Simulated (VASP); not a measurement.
# GaCu3 (Pm-3m) in VASP: single point with r2SCAN

Aim: the single point of GaCu3 with r2SCAN.

Program: VASP 6.6.1. These are calculated values, not measurements. Logs are shortened: lines on timing, memory, paths and dates and some standing lists are left out, and cuts for length are marked.

**1. The cell of the first run**

The structure is cubic, space group Pm-3m (No. 221). The conventional cell has a = 3.645 Å, b = 3.645 Å, c = 3.645 Å, α = 90.00°, β = 90.00°, γ = 90.00°. Ga (site symmetry m-3m) has 12 Cu at 2.58 Å within 3.4 Å. Cu (site symmetry 4/mmm) has 4 Ga at 2.58 Å and 8 Cu at 2.58 Å within 3.4 Å.

**2. Single point, r2SCAN**

POSCAR

```
GaCu3
1.0
    3.6453948600      0.0000000000      0.0000000000
    0.0000000000      3.6453948600      0.0000000000
    0.0000000000      0.0000000000      3.6453948600
Ga Cu
1 3
Direct
    0.0000000000      0.0000000000      0.0000000000
    0.5000000000      0.0000000000      0.5000000000
    0.5000000000      0.5000000000      0.0000000000
    0.0000000000      0.5000000000      0.5000000000
```

INCAR.step1

```
ALGO = Normal
EDIFF = 1E-4
ENCUT = 520
GGA = PE
ISMEAR = 1
LASPH = True
LCHARG = False
LREAL = False
LWAVE = True
NBANDS = 31
NELM = 80
PREC = Accurate
SIGMA = 0.3
```

INCAR.step2

```
ALGO = Normal
EDIFF = 1E-6
ENCUT = 520
ISIF = 2
ISMEAR = 1
ISTART = 1
LASPH = True
LCHARG = False
LMIXTAU = True
LREAL = False
LWAVE = False
METAGGA = R2SCAN
NBANDS = 31
NELM = 80
PREC = Accurate
SIGMA = 0.3
```

KPOINTS

```
k-points
0
Gamma
  5 5 5
```

Potentials or basis: VASP PAW PBE potentials, release 64 (Ga_d, Cu).

Command:

```
$ cat potpaw_PBE.64/Ga_d/POTCAR potpaw_PBE.64/Cu/POTCAR > POTCAR
$ cp INCAR.step1 INCAR
$ mpirun -np 1 vasp_std > vasp.out
$ cp INCAR.step2 INCAR
$ mpirun -np 1 vasp_std > vasp.out
```

OUTCAR:

```text
EDIFF = 1E-6
   ENCUT = 520
   ISIF = 2
   ISMEAR = 1
   ISTART = 1
   LASPH = True
   LREAL = False
   METAGGA = R2SCAN
   NELM = 80
   PREC = Accurate

 ion  position               nearest neighbor table
   1  0.000  0.000  0.000-   2 2.58   3 2.58   4 2.58   2 2.58   4 2.58   3 2.58   4 2.58   4 2.58
                             2 2.58   3 2.58   2 2.58   3 2.58
   2  0.500  0.000  0.500-   1 2.58   3 2.58   4 2.58   1 2.58   3 2.58   3 2.58   4 2.58   3 2.58
                             1 2.58   4 2.58   1 2.58   4 2.58
   3  0.500  0.500  0.000-   1 2.58   2 2.58   4 2.58   2 2.58   4 2.58   1 2.58   2 2.58   2 2.58
                             1 2.58   4 2.58   4 2.58   1 2.58
   4  0.000  0.500  0.500-   1 2.58   2 2.58   3 2.58   1 2.58   3 2.58   1 2.58   2 2.58   1 2.58
                             2 2.58   3 2.58   3 2.58   2 2.58

  LATTYP: Found a simple cubic cell.
 ALAT       =     3.6453948600

  Lattice vectors:

 A1 = (   3.6453948600,   0.0000000000,   0.0000000000)
 A2 = (   0.0000000000,   3.6453948600,   0.0000000000)
 A3 = (   0.0000000000,   0.0000000000,   3.6453948600)

Analysis of symmetry for initial positions (statically):
=====================================================================
 Subroutine PRICEL returns:
 Original cell was already a primitive cell.

 Routine SETGRP: Setting up the symmetry group for a
 simple cubic supercell.

 Subroutine GETGRP returns: Found 48 space group operations
 (whereof 48 operations were pure point group operations)
 out of a pool of 48 trial point group operations.

The static configuration has the point symmetry O_h .

Analysis of symmetry for dynamics (positions and initial velocities):
=====================================================================
 Subroutine PRICEL returns:
 Original cell was already a primitive cell.

 Routine SETGRP: Setting up the symmetry group for a
 simple cubic supercell.

 Subroutine GETGRP returns: Found 48 space group operations
 (whereof 48 operations were pure point group operations)
 out of a pool of 48 trial point group operations.

The dynamic configuration has the point symmetry O_h .

 Subroutine INISYM returns: Found 48 space group operations
 (whereof 48 operations are pure point group operations),
 and found     1 'primitive' translations

----------------------------------------------------------------------------------------

                                     Primitive cell

  volume of cell :      48.4433

  direct lattice vectors                    reciprocal lattice vectors
     3.645394860  0.000000000  0.000000000     0.274318706  0.000000000  0.000000000
     0.000000000  3.645394860  0.000000000     0.000000000  0.274318706  0.000000000
     0.000000000  0.000000000  3.645394860     0.000000000  0.000000000  0.274318706

  length of vectors
     3.645394860  3.645394860  3.645394860     0.274318706  0.274318706  0.274318706

  position of ions in fractional coordinates (direct lattice)
     0.000000000  0.000000000  0.000000000
     0.500000000  0.000000000  0.500000000
     0.500000000  0.500000000  0.000000000
     0.000000000  0.500000000  0.500000000

  ion indices of the primitive-cell ions
   primitive index   ion index
                 1           1
                 2           2
                 3           3
                 4           4

----------------------------------------------------------------------------------------

 KPOINTS: k-points

Automatic generation of k-mesh.
 Grid dimensions read from file:
 generate k-points for:    5    5    5

 Generating k-lattice:

  Cartesian coordinates                     Fractional coordinates (reciprocal lattice)
     0.054863741  0.000000000  0.000000000     0.200000000  0.000000000  0.000000000
     0.000000000  0.054863741  0.000000000     0.000000000  0.200000000  0.000000000
     0.000000000  0.000000000  0.054863741     0.000000000  0.000000000  0.200000000

  Length of vectors
     0.054863741  0.054863741  0.054863741

  Shift w.r.t. Gamma in fractional coordinates (k-lattice)
     0.000000000  0.000000000  0.000000000

 Subroutine IBZKPT returns following result:
 ===========================================

 Found     10 irreducible k-points:

 Following reciprocal coordinates:
            Coordinates               Weight
  0.000000  0.000000  0.000000      1.000000
  0.200000  0.000000  0.000000      6.000000
  0.400000  0.000000  0.000000      6.000000
  0.200000  0.200000  0.000000     12.000000
  0.400000  0.200000  0.000000     24.000000
  0.400000  0.400000  0.000000     12.000000
  0.200000  0.200000  0.200000      8.000000
  0.400000  0.200000  0.200000     24.000000
  0.400000  0.400000  0.200000     24.000000
  0.400000  0.400000  0.400000      8.000000
   k-points           NKPTS =     10   k-points in BZ     NKDIM =     10   number of bands    NBANDS=     31
   number of dos      NEDOS =    301   number of ions     NIONS =      4
   total plane-waves  NPLWV =  21952
   dimension x,y,z NGX =    28 NGY =   28 NGZ =   28
   dimension x,y,z NGXF=    56 NGYF=   56 NGZF=   56
   ions per type =               1   3
   NGX,Y,Z   is equivalent  to a cutoff of  12.77, 12.77, 12.77 a.u.
   NGXF,Y,Z  is equivalent  to a cutoff of  25.54, 25.54, 25.54 a.u.
 SYSTEM =  unknown system
   PREC   = accura    normal or accurate (medium, high low for compatibility)
   ISTART =      1    job   : 0-new  1-cont  2-samecut
   ICHARG =      0    charge: 1-file 2-atom 10-const
   ISPIN  =      1    spin polarized calculation?
   LNONCOLLINEAR =      F non collinear calculations
   LSORBIT =      F    spin-orbit coupling
   LASPH  =      T    aspherical Exc in radial PAW
   ENCUT  =  520.0 eV  38.22 Ry    6.18 a.u.   6.78  6.78  6.78*2*pi/ulx,y,z
   NELM   =     80;   NELMIN=  2; NELMDL=  0     # of ELM steps
   EDIFF  = 0.1E-05   stopping-criterion for ELM
   LREAL  =      F    real-space projection
   EDIFFG = 0.1E-04   stopping-criterion for IOM
   NSW    =      0    number of steps for IOM
   IBRION =     -1    ionic relax: 0-MD 1-quasi-New 2-CG
   NFREE  =      0    steps in history (QN), initial steepest desc. (CG)
   ISIF   =      2    stress and relaxation
   ISYM   =      2    0-nonsym 1-usesym 2-fastsym
   POTIM  = 0.5000    time-step for ionic-motion
   TEBEG  =    0.0;   TEEND  =   0.0 temperature during run
   PSTRESS=    0.0 pullay stress
   NELECT =      46.0000    total number of electrons
   NUPDOWN=      -1.0000    fix difference up-down
   EMIN   =  10.00;   EMAX   =-10.00  energy-range for DOS
   EFERMI =   0.00;   METHOD = LEGACY
   ISMEAR =     1;   SIGMA  =   0.30  broadening in eV -4-tet -1-fermi 0-gaus
   EFERMI_NEDOS =   21; number of points for ismear=-14 and -15
   IALGO  =     38    algorithm
   IMIX   =      4    mixing-type and parameters
     AMIX     =   0.40;   BMIX     =  1.00
     AMIX_MAG =   1.60;   BMIX_MAG =  1.00
  volume/ion in A,a.u.               =      12.11        81.73
  Fermi-wavevector in a.u.,A,eV,Ry     =   1.609099  3.040757 35.228215  2.589201
  Thomas-Fermi vector in A             =   2.704863
   LORBIT       =      0    0 simple, 1 ext, 2 COOP (PROOUT), +10 PAW based schemes
   METAGGA = R2SCAN    functional components
   LHFCALC =     F    Hartree Fock is set to
   AEXX    =    0.0000 exact exchange contribution
   IVDW    =     0    specifies the selected vdW correction
   LEPSILON=     F    determine dielectric tensor
   LRPA    =     F    only Hartree local field effects (RPA)
 non-spin polarized calculation
 Methfessel and Paxton  Order N= 1 SIGMA  =   0.30
  energy-cutoff  :      520.00
  volume of cell :       48.44
 maximum number of plane-waves:      1316
 NGX is ok and might be reduce to    28
   NGX = 13   NGY = 13   NGZ = 13

 number of electron      46.0000006 magnetization

 Free energy of the ion-electron system (eV)
  ---------------------------------------------------
  ext. energy  EPLUGINS =         0.00000000
  ---------------------------------------------------
  free energy    TOTEN  =       -44.24997070 eV

  energy without entropy =      -44.26044154  energy(sigma->0) =      -44.25346098

 E-fermi :   8.3278     XC(G=0): -14.0100

 val. band max:        7.9634253553   @ k =   0.4000   0.4000   0.0000
 cond. band min:       8.4012073983   @ k =   0.4000   0.2000   0.0000
 fundamental gap:      0.4377820431
 Fermi energy:         8.3277776633

 k-point     1 :       0.0000    0.0000    0.0000
  band No.  band energies     occupation
      1      -7.4708      2.00000
      2      -7.4708      2.00000
      3      -7.4169      2.00000
      4      -7.4169      2.00000
      5      -7.4169      2.00000
      6      -3.5350      2.00000
[... 23 lines left out ...]
     30      18.9793      0.00000
     31      20.6407      0.00000

 k-point     2 :       0.2000    0.0000    0.0000
  band No.  band energies     occupation
      1      -7.4649      2.00000
      2      -7.4450      2.00000
      3      -7.4182      2.00000
      4      -7.4182      2.00000
      5      -7.4150      2.00000
      6      -3.0596      2.00000
[... 23 lines left out ...]
     30      17.4499      0.00000
     31      18.8921      0.00000

 k-point     3 :       0.4000    0.0000    0.0000
  band No.  band energies     occupation
      1      -7.4553      2.00000
      2      -7.4202      2.00000
      3      -7.4202      2.00000
      4      -7.4118      2.00000
      5      -7.4044      2.00000
      6      -1.7364      2.00000
[... 23 lines left out ...]
     30      16.8050      0.00000
     31      21.9596      0.00000

 k-point     4 :       0.2000    0.2000    0.0000
  band No.  band energies     occupation
      1      -7.4517      2.00000
      2      -7.4285      2.00000
      3      -7.4241      2.00000
      4      -7.4172      2.00000
      5      -7.4160      2.00000
      6      -2.5943      2.00000
[... 23 lines left out ...]
     30      18.2277      0.00000
     31      18.6175      0.00000

 k-point     5 :       0.4000    0.2000    0.0000
  band No.  band energies     occupation
      1      -7.4416      2.00000
      2      -7.4342      2.00000
      3      -7.4192      2.00000
      4      -7.4140      2.00000
      5      -7.3904      2.00000
      6      -1.3182      2.00000
[... 23 lines left out ...]
     30      19.3127      0.00000
     31      20.0463      0.00000

 k-point     6 :       0.4000    0.4000    0.0000
  band No.  band energies     occupation
      1      -7.4602      2.00000
      2      -7.4251      2.00000
      3      -7.4177      2.00000
      4      -7.4172      2.00000
      5      -7.3586      2.00000
      6      -0.2211      2.00000
[... 23 lines left out ...]
     30      17.8655      0.00000
     31      19.1444      0.00000

 k-point     7 :       0.2000    0.2000    0.2000
  band No.  band energies     occupation
      1      -7.4312      2.00000
      2      -7.4312      2.00000
      3      -7.4235      2.00000
      4      -7.4176      2.00000
      5      -7.4176      2.00000
      6      -2.1412      2.00000
[... 23 lines left out ...]
     30      17.2085      0.00000
     31      21.4367      0.00000

 k-point     8 :       0.4000    0.2000    0.2000
  band No.  band energies     occupation
      1      -7.4355      2.00000
      2      -7.4354      2.00000
      3      -7.4224      2.00000
      4      -7.4184      2.00000
      5      -7.3831      2.00000
      6      -0.9241      2.00000
[... 23 lines left out ...]
     30      18.5639      0.00000
     31      20.0189      0.00000

 k-point     9 :       0.4000    0.4000    0.2000
  band No.  band energies     occupation
      1      -7.4596      2.00000
      2      -7.4337      2.00000
      3      -7.4335      2.00000
      4      -7.4007      2.00000
      5      -7.3596      2.00000
      6       0.0444      2.00000
[... 23 lines left out ...]
     30      21.5232      0.00000
     31      21.9762      0.00000

 k-point    10 :       0.4000    0.4000    0.4000
  band No.  band energies     occupation
      1      -7.4589      2.00000
      2      -7.4585      2.00000
      3      -7.4585      2.00000
      4      -7.3619      2.00000
      5      -7.3619      2.00000
      6       0.5182      2.00000
[... 23 lines left out ...]
     30      24.4736      0.00000
     31      24.4736      0.00000

------------------------ aborting loop because EDIFF is reached ----------------------------------------

  FORCE on cell =-STRESS in cart. coord.  units (eV):
  Direction    XX          YY          ZZ          XY          YZ          ZX
  --------------------------------------------------------------------------------------
  -------------------------------------------------------------------------------------
  Total        0.2708543      0.2708543      0.2708543     -0.0000000     -0.0000000     -0.0000000
  in kB        8.9580323      8.9580323      8.9580323     -0.0000000     -0.0000000     -0.0000000
  external PRESSURE =       8.9580323 kB  Pullay stress =       0.0000000 kB

 VOLUME and BASIS-vectors are now :
 -----------------------------------------------------------------------------
  energy-cutoff  :      520.00
  volume of cell :       48.44
      direct lattice vectors                 reciprocal lattice vectors
     3.645394860  0.000000000  0.000000000     0.274318706  0.000000000  0.000000000
     0.000000000  3.645394860  0.000000000     0.000000000  0.274318706  0.000000000
     0.000000000  0.000000000  3.645394860     0.000000000  0.000000000  0.274318706

 POSITION                                       TOTAL-FORCE (eV/Angst)
 -----------------------------------------------------------------------------------
      0.00000      0.00000      0.00000         0.000000      0.000000      0.000000
      1.82270      0.00000      1.82270         0.000000      0.000000      0.000000
      1.82270      1.82270      0.00000         0.000000      0.000000      0.000000
      0.00000      1.82270      1.82270         0.000000      0.000000      0.000000
 -----------------------------------------------------------------------------------
    total drift:                                0.000000      0.000000      0.000000

  FREE ENERGIE OF THE ION-ELECTRON SYSTEM (eV)
  ---------------------------------------------------
  free  energy   TOTEN  =       -44.2499706967 eV

  energy  without entropy=      -44.2604415444  energy(sigma->0) =      -44.25346098
```

Run time: 2.7 min. Hardware: 1 thread of Intel Xeon 8259CL, shared host; peak memory 0.17 GiB.

Results:

```
Free energy            : -44.2500 eV
Pressure               : 0.9 GPa
Band gap on the k mesh : zero (bands 23 and 24 overlap by 4.31 eV)
```

Levels at points of the mesh, in eV from the Fermi level:
| k point | band 20 | band 21 | band 22 | band 23 | band 24 | band 25 | band 26 | band 27 |
| --- | --- | --- | --- | --- | --- | --- | --- | --- |
| (0.00, 0.00, 0.00) | -2.27 | -2.27 | -0.68 | -0.68 | -0.68 | 3.83 | 5.24 | 5.24 |

Caveat: so wide a smearing shifts energies and pressures; the PAW data sets were made with another functional, which shifts forces and pressure a little.
